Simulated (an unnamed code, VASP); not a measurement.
# Cross-check of KSrCeSbO6 between VASP and the unnamed code, part 2 of 2

Aim: how closely do two programs agree when they are given the same cell, functional and k mesh? The cell is taken from a series of runs on this material, whose earlier steps may have relaxed, scaled, displaced or heated it; both programs get it as it stands.

VASP 6.6.1 and the unnamed code.

So far: Starting point; the unnamed code: single point, HSE06.

## Step 3: VASP: single point, HSE06

Level of this step: HSE06, no spin polarisation; plane waves and PAW (K_sv, Sr_sv, Ce, Sb, O) (VASP).

The same cell, functional and mesh now go to VASP, with its own data sets.

Lines of VASP's logs that name or quote its potential files are left out.

The run reads the wave functions of an earlier VASP run, which isn't shown here.

Input file INCAR:

```
SYSTEM = KSrCeSbO6
PREC = Accurate
ENCUT = 520
EDIFF = 1E-06
NELM = 100
ISMEAR = 0
SIGMA = 0.01
LREAL = .FALSE.
ALGO = Normal
LHFCALC = .TRUE.
AEXX = 0.25
GGA = PE
HFSCREEN = 0.208
LASPH = .TRUE.
NBANDS = 46
PRECFOCK = Fast
LORBIT = 11
LWAVE = .FALSE.
LCHARG = .FALSE.
KPAR = 8
NCORE = 2
ISIF = 2
```

Input file POSCAR:

```
KSrCeSbO6
1.0
    0.0000000000      4.2321643700      4.1686819044
    4.2321643700      0.0000000000      4.1686819044
    4.2321643700      4.2321643700      0.0000000000
K Sr Ce Sb O
1 1 1 1 6
Direct
    0.7500000000      0.7500000000      0.7500000000
    0.2500000000      0.2500000000      0.2500000000
    0.0000000000      0.0000000000      0.0000000000
    0.5000000000      0.5000000000      0.5000000000
    0.7371714556      0.2628285444      0.2628285444
    0.2628285444      0.7371714556      0.7371714556
    0.7383416659      0.7383416659      0.2616583341
    0.2616583341      0.2616583341      0.7383416659
    0.2628285444      0.7371714556      0.2628285444
    0.7371714556      0.2628285444      0.7371714556
```

Input file KPOINTS:

```
Automatic mesh
0
Gamma
4 4 4
0 0 0
```

Potentials, in the order of the species: K_sv, Sr_sv, Ce, Sb and O (PBE family, release 64).

Run with:

```
$ mpirun -np 16 vasp_std
```

Numbers of over 12 decimals in the logs are rounded to 6 here.

Output:

```text
[banner, memory and clock lines left out]
running   16 mpi-ranks, on    1 nodes
 distrk:  each k-point on    2 cores,    8 groups
 distr:  one band on    2 cores,    1 groups

 POSCAR found type information on POSCAR K SrCeSbO
 POSCAR found :  5 types and      10 ions
 LDA part: xc-table for (Slater+PW92), standard interpolation
 found WAVECAR, reading the header
 POSCAR, INCAR and KPOINTS ok, starting setup
 FFT: planning ... GRIDC
 FFT: planning ... GRID_SOFT
 FFT: planning ... GRID
 reading WAVECAR
 the WAVECAR file was read successfully
 initial charge from wavefunction
 entering main loop
       N       E                     dE             d eps       ncg     rms          rms(c)
DAV:   1    -0.826472551347E+02   -0.82647E+02   -0.48196E+00  1618   0.244E+01    0.215E+01
DAV:   2    -0.821467077241E+02    0.50055E+00   -0.10022E+00  1526   0.103E+01    0.129E+01
DAV:   3    -0.822238071453E+02   -0.77099E-01   -0.28408E-01  1608   0.379E+00    0.864E+00
DAV:   4    -0.822035225572E+02    0.20285E-01   -0.77096E-02  1680   0.323E+00    0.553E+00
DAV:   5    -0.822061947192E+02   -0.26722E-02   -0.12340E-02  1466   0.655E-01    0.322E+00
DAV:   6    -0.822058228701E+02    0.37185E-03   -0.39570E-03  1824   0.601E-01    0.187E+00
DAV:   7    -0.822058215265E+02    0.13436E-05   -0.95072E-04  1890   0.263E-01    0.115E+00
DAV:   8    -0.822058431601E+02   -0.21634E-04   -0.15480E-04  1768   0.108E-01    0.691E-01
DAV:   9    -0.822058371791E+02    0.59810E-05   -0.32608E-05  1802   0.581E-02    0.407E-01
DAV:  10    -0.822058412434E+02   -0.40643E-05   -0.87052E-06  1712   0.146E-02    0.246E-01
DAV:  11    -0.822058433758E+02   -0.21324E-05   -0.16818E-06   994   0.162E-02    0.150E-01
DAV:  12    -0.822058450843E+02   -0.17085E-05   -0.12651E-06   930   0.687E-03    0.888E-02
DAV:  13    -0.822058462194E+02   -0.11351E-05   -0.57630E-07   820   0.429E-03    0.535E-02
DAV:  14    -0.822058469581E+02   -0.73872E-06   -0.31072E-07   832   0.344E-03
   1 F= -.82205847E+02 E0= -.82205847E+02  d E =-.140206E-31
```

OUTCAR, selected parts (step 3):

```text
ion  position               nearest neighbor table
   1  0.750  0.750  0.750-   4 3.65   4 3.65   4 3.65   4 3.65   2 4.17   2 4.17   2 4.23   2 4.23
                             2 4.23   2 4.23
   2  0.250  0.250  0.250-   5 2.97   9 2.97   6 2.97  10 2.97   6 2.97   9 2.97   5 2.97  10 2.97
                             8 2.99   8 2.99   7 2.99   7 2.99   4 3.65   3 3.65   3 3.65   4 3.65
   3  0.000  0.000  0.000-   7 2.18   8 2.18   5 2.22   6 2.22   9 2.22  10 2.22   2 3.65   2 3.65
                             2 3.65   2 3.65
   4  0.500  0.500  0.500-   7 1.99   8 1.99   5 2.01   6 2.01   9 2.01  10 2.01   2 3.65   2 3.65
                             1 3.65   2 3.65   2 3.65   1 3.65   1 3.65   1 3.65
   5  0.737  0.263  0.263-   4 2.01   3 2.22   2 2.97   2 2.97
   6  0.263  0.737  0.737-   4 2.01   3 2.22   2 2.97   2 2.97
   7  0.738  0.738  0.262-   4 1.99   3 2.18   2 2.99   2 2.99
   8  0.262  0.262  0.738-   4 1.99   3 2.18   2 2.99   2 2.99
   9  0.263  0.737  0.263-   4 2.01   3 2.22   2 2.97   2 2.97
  10  0.737  0.263  0.737-   4 2.01   3 2.22   2 2.97   2 2.97

  LATTYP: Found a body centered tetragonal cell.
 ALAT       =     5.9851842502
 C/A-ratio  =     1.3930003589

 Subroutine GETGRP returns: Found  8 space group operations
 (whereof  8 operations were pure point group operations)

The static configuration has the point symmetry D_2d.

 Found     13 irreducible k-points:

   k-points           NKPTS =     13   k-points in BZ     NKDIM =     64   number of bands    NBANDS=     46

   dimension x,y,z NGX =    48 NGY =   48 NGZ =   48
   dimension x,y,z NGXF=    96 NGYF=   96 NGZF=   96

   ENCUT  =  520.0 eV  38.22 Ry    6.18 a.u.  11.05 11.05 11.13*2*pi/ulx,y,z

   NELECT =      72.0000    total number of electrons

 k-points in reciprocal lattice and weights: Automatic mesh
   0.00000000  0.00000000  0.00000000       0.016
   0.25000000  0.00000000  0.00000000       0.125
   0.50000000  0.00000000  0.00000000       0.062
   0.25000000  0.25000000  0.00000000       0.031
   0.50000000  0.25000000  0.00000000       0.125
  -0.25000000  0.25000000  0.00000000       0.062
   0.50000000  0.50000000  0.00000000       0.016
   0.25000000  0.00000000  0.25000000       0.062
   0.50000000  0.00000000  0.25000000       0.250
  -0.25000000  0.00000000  0.25000000       0.125
  -0.25000000  0.50000000  0.25000000       0.062
   0.50000000  0.00000000  0.50000000       0.031
  -0.25000000  0.25000000  0.50000000       0.031

  exchange ACFDT corr.  =         0.00000000  see jH, gK, PRB 81, 115126

 average (electrostatic) potential at core
       1 -26.8547       2 -32.3150       3 -76.4054       4 -85.1804       5 -63.9591
       6 -63.9591       7 -64.0971       8 -64.0970       9 -63.9591      10 -63.9591

 E-fermi :   2.1924

 k-point     1 :       0.0000    0.0000    0.0000
  band No.  band energies     occupation
    ...
     32       0.9902      2.00000
     33       0.9902      2.00000
     34       2.0787      2.00000
     35       2.0787      2.00000
     36       2.1124      2.00000
     37       6.0352      0.00000
     38       6.2322      0.00000
     39       6.2437      0.00000
     40       6.2437      0.00000
     41       6.5017      0.00000
    ...

 k-point     2 :       0.2500    0.0000    0.0000
  band No.  band energies     occupation
    ...
     32       1.0357      2.00000
     33       1.0923      2.00000
     34       1.8659      2.00000
     35       1.8677      2.00000
     36       1.9092      2.00000
     37       6.0397      0.00000
     38       6.1539      0.00000
     39       6.2109      0.00000
     40       6.2188      0.00000
     41       6.2704      0.00000
    ...

 k-point     3 :       0.5000    0.0000    0.0000
  band No.  band energies     occupation
    ...
     32       1.2617      2.00000
     33       1.3582      2.00000
     34       1.5586      2.00000
     35       1.6375      2.00000
     36       1.6497      2.00000
     37       5.9543      0.00000
     38       6.0459      0.00000
     39       6.1909      0.00000
     40       6.1964      0.00000
     41       6.2989      0.00000
    ...

  Total       -4.5482811     -4.5482811     -1.6719525      0.0000000      0.0000000      0.0000000
  in kB      -48.7982302    -48.7982302    -17.9382762      0.0000000      0.0000000      0.0000000
  external PRESSURE =     -38.5115788 kB  Pullay stress =       0.0000000 kB

  energy-cutoff  :      520.00
  volume of cell :      149.33
      direct lattice vectors                 reciprocal lattice vectors
     0.000000000  4.232164370  4.168681904    -0.118142859  0.118142859  0.119941989
     4.232164370  0.000000000  4.168681904     0.118142859 -0.118142859  0.119941989
     4.232164370  4.232164370  0.000000000     0.118142859  0.118142859 -0.119941989

 POSITION                                       TOTAL-FORCE (eV/Angst)
 -----------------------------------------------------------------------------------
      6.34825      6.34825      6.25302        -0.000000      0.000000      0.000000
      2.11608      2.11608      2.08434         0.000000      0.000000      0.000000
      0.00000      0.00000      0.00000        -0.000000      0.000000      0.000000
      4.23216      4.23216      4.16868         0.000000      0.000000      0.000000
      2.22467      4.23216      4.16868         0.326029      0.000000      0.000000
      6.23966      4.23216      4.16868        -0.326029      0.000000      0.000000
      4.23216      4.23216      6.15582        -0.000000     -0.000000     -0.302583
      4.23216      4.23216      2.18154        -0.000000     -0.000000      0.302583
      4.23216      2.22467      4.16868         0.000000      0.326029      0.000000
      4.23216      6.23966      4.16868         0.000000     -0.326029      0.000000
 -----------------------------------------------------------------------------------
    total drift:                               -0.000001      0.000000     -0.000002

  FREE ENERGIE OF THE ION-ELECTRON SYSTEM (eV)
  ---------------------------------------------------
  free  energy   TOTEN  =       -82.2058469581 eV

  energy  without entropy=      -82.2058469581  energy(sigma->0) =      -82.20584696

 total charge
# of ion       s       p       d       f       tot
--------------------------------------------------
    1        1.959   5.635   0.026   0.000   7.620
    2        1.989   5.812   0.111   0.000   7.912
    3        2.041   5.842   1.020   0.827   9.730
    4        0.907   1.188   0.313   0.000   2.407
    5        1.571   3.484   0.000   0.000   5.055
    6        1.571   3.484   0.000   0.000   5.055
    7        1.574   3.496   0.000   0.000   5.070
    8        1.574   3.496   0.000   0.000   5.070
    9        1.571   3.484   0.000   0.000   5.055
   10        1.571   3.484   0.000   0.000   5.055
--------------------------------------------------
tot         16.328  39.406   1.469   0.827  58.030

[... 3 further parts left out ...]
```

This run has no spin polarisation, so a moment on Ce, if there is one, isn't seen.

## Step 4: Comparison

Known differences besides the potentials themselves: exact exchange at q = 0 is treated differently, which shows on coarse meshes; VASP keeps PBE cores, the unnamed code makes them for the functional; fixed occupations in the unnamed code, narrow Gaussian smearing in VASP; the data sets hold 82 valence electrons in the unnamed code (on its PAW soft_1 files) and 72 in VASP; the cutoff is 420 eV in the unnamed code and 520 eV in VASP; VASP takes a coarser grid for exact exchange (PRECFOCK = Fast). Total energies have different zeros and are not compared.

Both answers:

```
              quantity  unnamed  VASP  difference
gap on the k mesh (eV)   3.902  3.842      +0.060
```

A gap on the mesh is an upper bound, since the band edges may lie between its points.

## Step 5: What came out

```json
{
 "difference in gap on the k mesh (single point, HSE06)": "0.060 eV"
}
```

What this shows: The difference in gap on the k mesh is 0.060 eV (single point, HSE06), within the 0.08 eV picked in this series as the mark of a large difference. The data sets hold unlike numbers of valence electrons (82 in the unnamed code and 72 in VASP), so part of the differences may come from the potentials. How closely two codes agree says nothing of how well the functional describes the real material.

[Lines on the potential files, build, host, timing and source positions are cut from VASP's logs without a mark.]

[Logs are printed without paths, hosts, clocks, repeated set-up lines and the standing remarks that a program may print on its own settings, such as how far it seeks lower states.]

[Hosts, paths, dates, database ids (printed as entryN), source tags and the programs' standing remarks are cut or masked in the printed files.]

[VASP runs that did not converge can be left out without a line of their own.]
